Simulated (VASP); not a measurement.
# Sr8Cl7F8 (a cell with a defect) in VASP: single point with LDA

Aim: the single point of Sr8Cl7F8 (a cell with a defect) with LDA.

Everything below comes from runs of VASP 6.6.1. Logs are shortened: lines on timing, memory, paths and dates and some standing lists are left out, and cuts for length are marked.

## Step 1: The structure

The cell holds a defect, 23 atoms: a = 8.256 Å, b = 8.256 Å, c = 6.962 Å, α = 90.00°, β = 90.00°, γ = 90.00°.

## Step 2: Single point, LDA

File INCAR:

```
SYSTEM = Sr8Cl7F8
ALGO = Fast
EDIFF = 1E-6
ENCUT = 520
GGA = CA
ISIF = 2
ISMEAR = 0
LASPH = .TRUE.
LCHARG = .FALSE.
LREAL = Auto
LWAVE = .FALSE.
NBANDS = 110
NELM = 100
PREC = Accurate
SIGMA = 0.1
```

File KPOINTS:

```
k-points
0
G
  2 2 2
  0 0 0
```

File POSCAR:

```
Sr8Cl7F8
1.0
    8.2561700200      0.0000000000      0.0000000000
    0.0000000000      8.2561700200      0.0000000000
    0.0000000000      0.0000000000      6.9615847900
Sr F Cl
8 8 7
Direct
    0.1249902797      0.1249257219      0.1985601040
    0.3770939785      0.3728055494      0.8042377086
    0.1249824068      0.6248932601      0.1872847978
    0.3771040316      0.8769785485      0.8042931558
    0.6249733215      0.1248795746      0.1994126398
    0.8728704693      0.3727849587      0.8042809459
    0.6249994837      0.6248903532      0.1985968772
    0.8728994173      0.8769879959      0.8042912884
    0.3756727384      0.1248909600      0.0021513779
    0.1249901586      0.3731346366     -0.0033440661
    0.3767378812      0.6248813902     -0.0033108840
    0.1250010595      0.8766868878     -0.0032359011
    0.8743212631      0.1248710961      0.0022257863
    0.6249841013      0.3742053510      0.0021801070
    0.8732209950      0.6249117917     -0.0033235248
    0.6249970613      0.8755776568      0.0021362952
    0.1249511574      0.1248368187      0.6469623133
    0.3729983749      0.3768496764      0.3541373228
    0.3731161050      0.8729269119      0.3541597315
    0.6250244348      0.1249601204      0.6459573697
    0.8770267548      0.3769124173      0.3541424940
    0.6249826478      0.6248256743      0.6470171859
    0.8769170187      0.8728451549      0.3541976539
```

Potentials or basis: VASP PAW LDA potentials, release 64 (Sr_sv, F, Cl).

On the command line:

```console
cat potpaw_LDA.64/Sr_sv/POTCAR potpaw_LDA.64/F/POTCAR potpaw_LDA.64/Cl/POTCAR > POTCAR
mpirun -np 1 vasp_std > vasp.out
```

OUTCAR:

```text
SYSTEM = Sr8Cl7F8
   EDIFF = 1E-6
   ENCUT = 520
   GGA = CA
   ISIF = 2
   ISMEAR = 0
   LASPH = .TRUE.
   LREAL = Auto
   NELM = 100
   PREC = Accurate

 ion  position               nearest neighbor table
   1  0.125  0.125  0.199-  13 2.48   9 2.48  12 2.48  10 2.48  18 3.11  21 3.11  19 3.11  23 3.11
                            17 3.12  17 3.84   6 4.01   8 4.01   2 4.01   4 4.01   5 4.13   5 4.13
   2  0.377  0.373  0.804-  14 2.47   9 2.47  11 2.48  10 2.48  20 3.10  22 3.12  17 3.12  18 3.13
                            18 3.83   3 3.97   5 3.99   1 4.01   7 4.01   6 4.09   4 4.09   4 4.16
   3  0.125  0.625  0.187-  12 2.47  11 2.47  15 2.47  10 2.47  21 3.12  23 3.12  18 3.12  19 3.12
                             8 3.97   4 3.97   6 3.97   2 3.97   1 4.13   7 4.13   7 4.13   1 4.13
   4  0.377  0.877  0.804-  16 2.47   9 2.47  11 2.48  12 2.48  20 3.10  22 3.12  17 3.12  19 3.13
                            19 3.83   3 3.97   5 3.99   7 4.01   1 4.01   8 4.09   2 4.09   2 4.16
   5  0.625  0.125  0.199-   9 2.47  13 2.47  14 2.47  16 2.47  20 3.11  19 3.13  18 3.13  23 3.13
                            21 3.13  20 3.85   4 3.99   6 3.99   8 3.99   2 3.99   1 4.13   7 4.13
   6  0.873  0.373  0.804-  14 2.47  13 2.47  10 2.48  15 2.48  20 3.10  22 3.12  17 3.12  21 3.13
                            21 3.83   3 3.97   5 3.99   1 4.01   7 4.01   2 4.09   8 4.09   8 4.16
   7  0.625  0.625  0.199-  14 2.48  16 2.48  15 2.49  11 2.49  23 3.11  19 3.11  21 3.11  18 3.11
                            22 3.12  22 3.84   4 4.01   6 4.01   8 4.01   2 4.01   5 4.13   5 4.13
   8  0.873  0.877  0.804-  16 2.47  13 2.47  15 2.47  12 2.48  20 3.10  17 3.12  22 3.12  23 3.13
                            23 3.83   3 3.97   5 3.99   1 4.01   7 4.01   4 4.09   6 4.09   6 4.16
   9  0.376  0.125  0.002-   4 2.47   2 2.47   5 2.47   1 2.48
  10  0.125  0.373  0.997-   3 2.47   6 2.48   2 2.48   1 2.48
  11  0.377  0.625  0.997-   3 2.47   4 2.48   2 2.48   7 2.49
  12  0.125  0.877  0.997-   3 2.47   8 2.48   4 2.48   1 2.48
  13  0.874  0.125  0.002-   8 2.47   6 2.47   5 2.47   1 2.48
  14  0.625  0.374  0.002-   6 2.47   2 2.47   5 2.47   7 2.48
  15  0.873  0.625  0.997-   3 2.47   8 2.47   6 2.48   7 2.49
  16  0.625  0.876  0.002-   4 2.47   8 2.47   5 2.47   7 2.48
  17  0.125  0.125  0.647-   8 3.12   4 3.12   6 3.12   2 3.12   1 3.12   1 3.84
  18  0.373  0.377  0.354-   1 3.11   7 3.11   3 3.12   5 3.13   2 3.13   2 3.83
  19  0.373  0.873  0.354-   7 3.11   1 3.11   3 3.12   5 3.13   4 3.13   4 3.83
  20  0.625  0.125  0.646-   6 3.10   2 3.10   8 3.10   4 3.10   5 3.11   5 3.85
  21  0.877  0.377  0.354-   1 3.11   7 3.11   3 3.12   5 3.13   6 3.13   6 3.83
  22  0.625  0.625  0.647-   2 3.12   6 3.12   4 3.12   8 3.12   7 3.12   7 3.84
  23  0.877  0.873  0.354-   7 3.11   1 3.11   3 3.12   5 3.13   8 3.13   8 3.83

  LATTYP: Found a simple tetragonal cell.
 ALAT       =     8.2561700200
 C/A-ratio  =     0.8431978476

  Lattice vectors:

 A1 = (   8.2561700200,   0.0000000000,   0.0000000000)
 A2 = (   0.0000000000,   8.2561700200,   0.0000000000)
 A3 = (   0.0000000000,   0.0000000000,   6.9615847900)

Analysis of symmetry for initial positions (statically):
=====================================================================
 Subroutine PRICEL returns:
 Original cell was already a primitive cell.

 Routine SETGRP: Setting up the symmetry group for a
 simple tetragonal supercell.

 Subroutine GETGRP returns: Found  1 space group operations
 (whereof  1 operations were pure point group operations)
 out of a pool of 16 trial point group operations.

The static configuration has the point symmetry C_1 .

Analysis of symmetry for dynamics (positions and initial velocities):
=====================================================================
 Subroutine PRICEL returns:
 Original cell was already a primitive cell.

 Routine SETGRP: Setting up the symmetry group for a
 simple tetragonal supercell.

 Subroutine GETGRP returns: Found  1 space group operations
 (whereof  1 operations were pure point group operations)
 out of a pool of 16 trial point group operations.

The dynamic configuration has the point symmetry C_1 .

 Subroutine INISYM returns: Found  1 space group operations
 (whereof  1 operations are pure point group operations),
 and found     1 'primitive' translations

----------------------------------------------------------------------------------------

                                     Primitive cell

  volume of cell :     474.5319

  direct lattice vectors                    reciprocal lattice vectors
     8.256170020  0.000000000  0.000000000     0.121121537  0.000000000  0.000000000
[... 70 lines left out ...]
     0.000000000  0.000000000  0.071822726     0.000000000  0.000000000  0.500000000

  Length of vectors
     0.060560768  0.060560768  0.071822726

  Shift w.r.t. Gamma in fractional coordinates (k-lattice)
     0.000000000  0.000000000  0.000000000

 Subroutine IBZKPT returns following result:
 ===========================================

 Found      8 irreducible k-points:

 Following reciprocal coordinates:
            Coordinates               Weight
  0.000000  0.000000  0.000000      1.000000
  0.500000  0.000000  0.000000      1.000000
  0.000000  0.500000  0.000000      1.000000
  0.500000  0.500000  0.000000      1.000000
  0.000000  0.000000  0.500000      1.000000
  0.500000  0.000000  0.500000      1.000000
  0.000000  0.500000  0.500000      1.000000
  0.500000  0.500000  0.500000      1.000000
   k-points           NKPTS =      8   k-points in BZ     NKDIM =      8   number of bands    NBANDS=    110
   number of dos      NEDOS =    301   number of ions     NIONS =     23
   total plane-waves  NPLWV = 221184
   dimension x,y,z NGX =    64 NGY =   64 NGZ =   54
   dimension x,y,z NGXF=   128 NGYF=  128 NGZF=  108
   ions per type =               8   8   7
   NGX,Y,Z   is equivalent  to a cutoff of  12.89, 12.89, 12.90 a.u.
   NGXF,Y,Z  is equivalent  to a cutoff of  25.77, 25.77, 25.79 a.u.
 SYSTEM =  Sr8Cl7F8
   PREC   = accura    normal or accurate (medium, high low for compatibility)
   ISTART =      0    job   : 0-new  1-cont  2-samecut
   ICHARG =      2    charge: 1-file 2-atom 10-const
   ISPIN  =      1    spin polarized calculation?
   LNONCOLLINEAR =      F non collinear calculations
   LSORBIT =      F    spin-orbit coupling
   LASPH  =      T    aspherical Exc in radial PAW
   ENCUT  =  520.0 eV  38.22 Ry    6.18 a.u.  15.35 15.35 12.94*2*pi/ulx,y,z
   NELM   =    100;   NELMIN=  2; NELMDL= -5     # of ELM steps
   EDIFF  = 0.1E-05   stopping-criterion for ELM
   LREAL  =      T    real-space projection
   EDIFFG = 0.1E-04   stopping-criterion for IOM
   NSW    =      0    number of steps for IOM
   IBRION =     -1    ionic relax: 0-MD 1-quasi-New 2-CG
   NFREE  =      0    steps in history (QN), initial steepest desc. (CG)
   ISIF   =      2    stress and relaxation
   ISYM   =      2    0-nonsym 1-usesym 2-fastsym
   POTIM  = 0.5000    time-step for ionic-motion
   TEBEG  =    0.0;   TEEND  =   0.0 temperature during run
   PSTRESS=    0.0 pullay stress
   NELECT =     185.0000    total number of electrons
   NUPDOWN=      -1.0000    fix difference up-down
   EMIN   =  10.00;   EMAX   =-10.00  energy-range for DOS
   EFERMI =   0.00;   METHOD = LEGACY
   ISMEAR =     0;   SIGMA  =   0.10  broadening in eV -4-tet -1-fermi 0-gaus
   EFERMI_NEDOS =   21; number of points for ismear=-14 and -15
   IALGO  =     68    algorithm
   IMIX   =      4    mixing-type and parameters
     AMIX     =   0.40;   BMIX     =  1.00
     AMIX_MAG =   1.60;   BMIX_MAG =  1.00
  volume/ion in A,a.u.               =      20.63       139.23
  Fermi-wavevector in a.u.,A,eV,Ry     =   1.195942  2.260004 19.460118  1.430278
  Thomas-Fermi vector in A             =   2.331895
   LORBIT       =      0    0 simple, 1 ext, 2 COOP (PROOUT), +10 PAW based schemes
   GGA     = CA    functional components
   LHFCALC =     F    Hartree Fock is set to
   AEXX    =    0.0000 exact exchange contribution
   IVDW    =     0    specifies the selected vdW correction
   LEPSILON=     F    determine dielectric tensor
   LRPA    =     F    only Hartree local field effects (RPA)
 non-spin polarized calculation
 RMM-DIIS sequential band-by-band and
 Gauss-broadening in eV      SIGMA  =   0.10
  energy-cutoff  :      520.00
  volume of cell :      474.53
 maximum number of plane-waves:     12828
 NGX is ok and might be reduce to    64
   NGX = 31   NGY = 31   NGZ = 25

 number of electron     185.0000044 magnetization

 Free energy of the ion-electron system (eV)
  ---------------------------------------------------
  ext. energy  EPLUGINS =         0.00000000
  ---------------------------------------------------
  free energy    TOTEN  =      -125.09324720 eV

  energy without entropy =     -125.07084555  energy(sigma->0) =     -125.08204638

 E-fermi :   4.7947     XC(G=0):  -9.6560

 val. band max:        4.7822334438   @ k =   0.5000   0.5000   0.0000
 cond. band min:       4.8029738091   @ k =   0.0000   0.0000   0.5000
 fundamental gap:      0.0207403653
 Fermi energy:         4.7947144473

 k-point     1 :       0.0000    0.0000    0.0000
  band No.  band energies     occupation
      1     -31.8960      2.00000
      2     -31.8598      2.00000
      3     -31.8595      2.00000
      4     -31.8477      2.00000
      5     -31.8474      2.00000
      6     -31.8427      2.00000
[... 845 lines left out ...]
    103       7.5568      0.00000
    104       7.8248      0.00000
 [bands above 104 left out]

------------------------ aborting loop because EDIFF is reached ----------------------------------------

  FORCE on cell =-STRESS in cart. coord.  units (eV):
  Direction    XX          YY          ZZ          XY          YZ          ZX
  --------------------------------------------------------------------------------------
  -------------------------------------------------------------------------------------
  Total      -10.1999748    -10.1990784    -10.5612067     -0.0000080     -0.0005551     -0.0003501
  in kB      -34.4385064    -34.4354799    -35.6581456     -0.0000271     -0.0018741     -0.0011822
  external PRESSURE =     -34.8440440 kB  Pullay stress =       0.0000000 kB

 VOLUME and BASIS-vectors are now :
 -----------------------------------------------------------------------------
  energy-cutoff  :      520.00
  volume of cell :      474.53
      direct lattice vectors                 reciprocal lattice vectors
     8.256170020  0.000000000  0.000000000     0.121121537  0.000000000  0.000000000
     0.000000000  8.256170020  0.000000000     0.000000000  0.121121537  0.000000000
     0.000000000  0.000000000  6.961584790     0.000000000  0.000000000  0.143645453

 POSITION                                       TOTAL-FORCE (eV/Angst)
 -----------------------------------------------------------------------------------
      1.03194      1.03141      1.38229         0.000425     -0.000813      0.055160
      3.11335      3.07795      5.59877        -0.005352      0.004866     -0.061329
      1.03188      5.15922      1.30380         0.000350      0.000329      0.063395
      3.11344      7.24048      5.59916        -0.006319     -0.005001     -0.062163
      5.15989      1.03103      1.38823         0.000687      0.000626      0.056852
      7.20657      3.07778      5.59907         0.005713      0.005348     -0.061770
[... 15 lines left out ...]
      5.15996      5.15867      4.50427         0.000014      0.001019     -0.006501
      7.23998      7.20636      2.46578         0.001068      0.000823      0.002160
 -----------------------------------------------------------------------------------
    total drift:                               -0.000564     -0.003638      0.007066

  FREE ENERGIE OF THE ION-ELECTRON SYSTEM (eV)
  ---------------------------------------------------
  free  energy   TOTEN  =      -125.0932472029 eV

  energy  without entropy=     -125.0708455519  energy(sigma->0) =     -125.08204638
```

Wall time 8 min (1 thread of Intel Xeon 6975P-C (Granite Rapids), shared host); peak memory 0.52 GiB.

What came out:

- Free energy: -125.0932 eV
- Pressure: -3.5 GPa
- Largest force: 0.063 eV/Å
- Band gap on the k mesh: none (metal or under the smearing width)

Forces in eV/Å, atoms in the order of the input:
```
Sr   0.000 -0.001  0.055
Sr  -0.005  0.005 -0.061
Sr   0.000  0.000  0.063
Sr  -0.006 -0.005 -0.062
Sr   0.001  0.001  0.057
Sr   0.006  0.005 -0.062
Sr   0.000  0.000  0.054
Sr   0.006 -0.005 -0.062
F    0.000  0.000  0.007
F    0.000 -0.004  0.000
F    0.005  0.000  0.000
F    0.000  0.004 -0.001
F   -0.001  0.000  0.007
F    0.000  0.000  0.007
F   -0.004 -0.001  0.000
F    0.000 -0.001  0.008
Cl   0.001  0.001 -0.006
Cl   0.000  0.001  0.003
Cl  -0.002  0.000  0.002
Cl   0.000 -0.001 -0.005
Cl   0.000  0.000  0.003
Cl   0.000  0.001 -0.007
Cl   0.001  0.001  0.002
```

Levels at points of the mesh, in eV from the Fermi level:
```csv
k point,band 88,band 89,band 90,band 91,band 92,band 93,band 94,band 95,band 96,band 97
"(0.00, 0.00, 0.00)",-5.26,-5.21,-5.03,-5.02,-5.02,-0.45,0.87,1.31,1.95,1.95
"(0.50, 0.00, 0.00)",-5.23,-5.16,-5.15,-5.11,-5.06,-0.11,1.25,1.81,1.91,2.19
"(0.00, 0.50, 0.00)",-5.23,-5.16,-5.15,-5.11,-5.06,-0.11,1.25,1.81,1.91,2.18
"(0.50, 0.50, 0.00)",-5.13,-5.11,-5.11,-5.10,-5.08,-0.01,1.83,1.83,2.17,2.19
"(0.00, 0.00, 0.50)",-5.18,-5.18,-5.08,-5.05,-5.05,0.01,1.55,1.66,1.70,1.97
"(0.50, 0.00, 0.50)",-5.21,-5.21,-5.15,-5.09,-5.08,0.12,1.63,1.78,1.98,2.13
"(0.00, 0.50, 0.50)",-5.21,-5.21,-5.15,-5.09,-5.08,0.12,1.63,1.78,1.98,2.13
"(0.50, 0.50, 0.50)",-5.21,-5.17,-5.13,-5.11,-5.11,0.18,1.78,1.78,1.92,2.53
```

Caveat: the k mesh is coarse (spacing up to 0.45 Å⁻¹), so the values aren't converged; an odd number of electrons without spin polarisation forces a metal; a magnetic or distorted state may lie lower.
